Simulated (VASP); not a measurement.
# Settings for GaAs: relaxation of the atoms

GaAs, Imm2 (no. 44), 2 atoms in the cell. R2SCAN; PAW potentials As, Ga_d (PBE set). VASP 6.6.1. The cell is changed on purpose: last atom moved by 0.05 Å along z.

Wanted: energy within 2 meV/atom; shortest distances from each atom, periodic images included within 0.005 Å.

What the run is for: geometry; Accuracy asked: standard.

POSCAR:
```
GaAs
1.0
    0.0000000000      2.8268500000      2.8268500000
    2.8268500000      0.0000000000      2.8268500000
    2.8268500000      2.8268500000      0.0000000000
As Ga
1 1
Direct
    0.7500000000      0.7500000000      0.7500000000
    0.0088437700      0.0088437700     -0.0088437700
```

The series start from Plane-wave cutoff (eV): 370; k-point mesh: 4 × 4 × 4; Ionic threshold (EDIFFG): -0.01; Electronic threshold (eV): 1e-6; Precision mode (PREC): Accurate; Relaxation algorithm: IBRION=2; Electronic steps between moves: NELMIN=4 ALGO=Normal. Each series keeps the choices made before it, and each single choice may use up half of a tolerance.

## Plane-wave cutoff (eV)

| Plane-wave cutoff (eV) | Energy less reference (meV/atom) | Shortest distances from each atom, periodic images included, largest deviation (Å) | SCF iterations | Time (s) |
|---|---|---|---|---|
| 260 | 10.6 | 0.0002 | 32 | 20 |
| 280 | 4.6 | 0.0002 | 32 | 20 |
| 330 | 1.9 | 0.0002 | 32 | 21 |
| 370 | 2.2 | 0.0000 | 37 | 35 |
| 460 | 0.6 | 0.0000 | 37 | 31 |
| 580 (reference) | 0.0 | 0.0000 | 28 | 31 |

## k-point mesh

| k-point mesh | Energy less reference (meV/atom) | Shortest distances from each atom, periodic images included, largest deviation (Å) | SCF iterations | Time (s) |
|---|---|---|---|---|
| 2 × 2 × 2 | 1191.0 | 0.0003 | 26 | 13 |
| 3 × 3 × 3 | 272.2 | 0.0000 | 33 | 21 |
| 4 × 4 × 4 | 77.0 | 0.0000 | 37 | 31 |
| 6 × 6 × 6 | 6.2 | 0.0000 | 37 | 52 |
| 7 × 7 × 7 (reference) | 0.0 | 0.0000 | 37 | 63 |

## Ionic threshold (EDIFFG)

| Ionic threshold (EDIFFG) | Energy less reference (meV/atom) | Shortest distances from each atom, periodic images included, largest deviation (Å) | SCF iterations | Time (s) |
|---|---|---|---|---|
| -0.1 | 0.1 | 0.0017 | 31 | 50 |
| -0.05 | 0.1 | 0.0017 | 31 | 54 |
| -0.02 | 0.0 | 0.0000 | 37 | 63 |
| -0.01 | 0.0 | 0.0000 | 37 | 63 |
| -0.005 | 0.0 | 0.0000 | 37 | 64 |
| -0.002 (reference) | 0.0 | 0.0000 | 37 | 63 |

## Electronic threshold (eV)

| Electronic threshold (eV) | Energy less reference (meV/atom) | Shortest distances from each atom, periodic images included, largest deviation (Å) | SCF iterations | Time (s) |
|---|---|---|---|---|
| 0.0001 | 0.0 | 0.0000 | 21 | 39 |
| 1e-5 | 0.0 | 0.0000 | 24 | 44 |
| 1e-6 | 0.0 | 0.0000 | 31 | 50 |
| 1e-7 (reference) | 0.0 | 0.0000 | 34 | 58 |

## Precision mode (PREC)

| Precision mode (PREC) | Energy less reference (meV/atom) | Shortest distances from each atom, periodic images included, largest deviation (Å) | SCF iterations | Time (s) |
|---|---|---|---|---|
| Normal | -0.1 | 0.0001 | 21 | 25 |
| Accurate (reference) | 0.0 | 0.0000 | 21 | 39 |

## Relaxation algorithm

| Relaxation algorithm | Energy less reference (meV/atom) | Shortest distances from each atom, periodic images included, largest deviation (Å) | SCF iterations | Time (s) |
|---|---|---|---|---|
| IBRION=2 | 0.0 | 0.0000 | 21 | 25 |
| IBRION=2 POTIM=0.2 | 0.0 | 0.0018 | 25 | 31 |
| IBRION=2 POTIM=0.8 | 0.0 | 0.0019 | 26 | 32 |
| IBRION=1 | 0.0 | 0.0000 | 21 | 25 |
| IBRION=1 POTIM=0.2 | 0.0 | 0.0018 | 25 | 32 |
| IBRION=1 POTIM=0.3 NFREE=3 | 0.0 | 0.0016 | 25 | 32 |
| IBRION=3 POTIM=0.2 SMASS=0.4 | 0.0 | 0.0010 | 39 | 52 |
| IBRION=3 POTIM=0.3 | 0.0 | 0.0011 | 21 | 26 |

## Electronic steps between moves

| Electronic steps between moves | Energy less reference (meV/atom) | Shortest distances from each atom, periodic images included, largest deviation (Å) | SCF iterations | Time (s) |
|---|---|---|---|---|
| NELMIN=4 ALGO=Normal | 0.0 | 0.0000 | 21 | 25 |
| ALGO=Normal | 0.0 | 0.0000 | 21 | 24 |
| NELMIN=4 MAXMIX=40 ALGO=Normal | 0.2 | 0.0000 | 21 | 28 |
| NELMIN=4 ALGO=Fast | 0.0 | 0.0001 | 21 | 31 |
| NELMIN=4 MAXMIX=40 ALGO=Fast | 0.1 | 0.0001 | 22 | 32 |

## Question

The rows run from the loosest to the tightest (no order: relaxation algorithm, electronic steps between moves). For each series: choose the loosest value from which every tighter one stays within half of the tolerance; where there is no order, keep the first row unless others stay within half of the tolerance and take at least 30 % less time, and then take the fastest.

## Answer

- Plane-wave cutoff (eV): 460
- k-point mesh: 7 × 7 × 7, the tightest run, since the next looser one is off by more than half of the tolerance (convergence isn't shown beyond it)
- Ionic threshold (EDIFFG): -0.1
- Electronic threshold (eV): 0.0001
- Precision mode (PREC): Normal
- Relaxation algorithm: IBRION=2
- Electronic steps between moves: NELMIN=4 ALGO=Normal

## All choices together

| Input | Energy less reference (meV/atom) | Shortest distances from each atom, periodic images included, largest deviation (Å) | Time (s) |
|---|---|---|---|
| the program's defaults (naive) | 80.2 | 0.0000 | 3.0 |
| chosen settings | 0.6 | 0.0017 | 25 |
| reference settings throughout | 0.0 | 0.0000 | 80 |

The chosen settings stay within the tolerance of the reference run, but the reference itself isn't shown to be converged in: k-point mesh.

Values of the reference run: Shortest distances from each atom, periodic images included: 2.448, 2.448, 2.449, 2.449, 2.448, 2.448, 2.449, 2.449 Å.

## The input

INCAR:
```
METAGGA = R2SCAN
ISMEAR = 0
SIGMA = 0.03
LWAVE = F
LCHARG = F
ISIF = 2
NSW = 120
PREC = Normal
LASPH = T
LREAL = F
ALGO = Normal
EDIFF = 1E-4
NELM = 120
GGA_COMPAT = F
IBRION = 2
EDIFFG = -0.1
NELMIN = 4
ENCUT = 460
EFERMI = MIDGAP
LMIXTAU = T
KPAR = 4
```

KPOINTS:
```
Automatic mesh
0
Gamma
  7 7 7
  0 0 0
```

Commands:
```
cat potpaw_PBE.64/As/POTCAR potpaw_PBE.64/Ga_d/POTCAR > POTCAR
mpirun -np 4 vasp_std > vasp.out
```

The chosen input took VASP 6.6.1 25 s on 4 cores (AMD EPYC 9R45 (Zen 5)), a shared host.

## An input that fails: too few ionic steps

It ends without the result that was asked for.

Changes against the starting input:
```
- NSW = 120
- NELM = 120
+ NSW = 2
+ NELM = 64
```
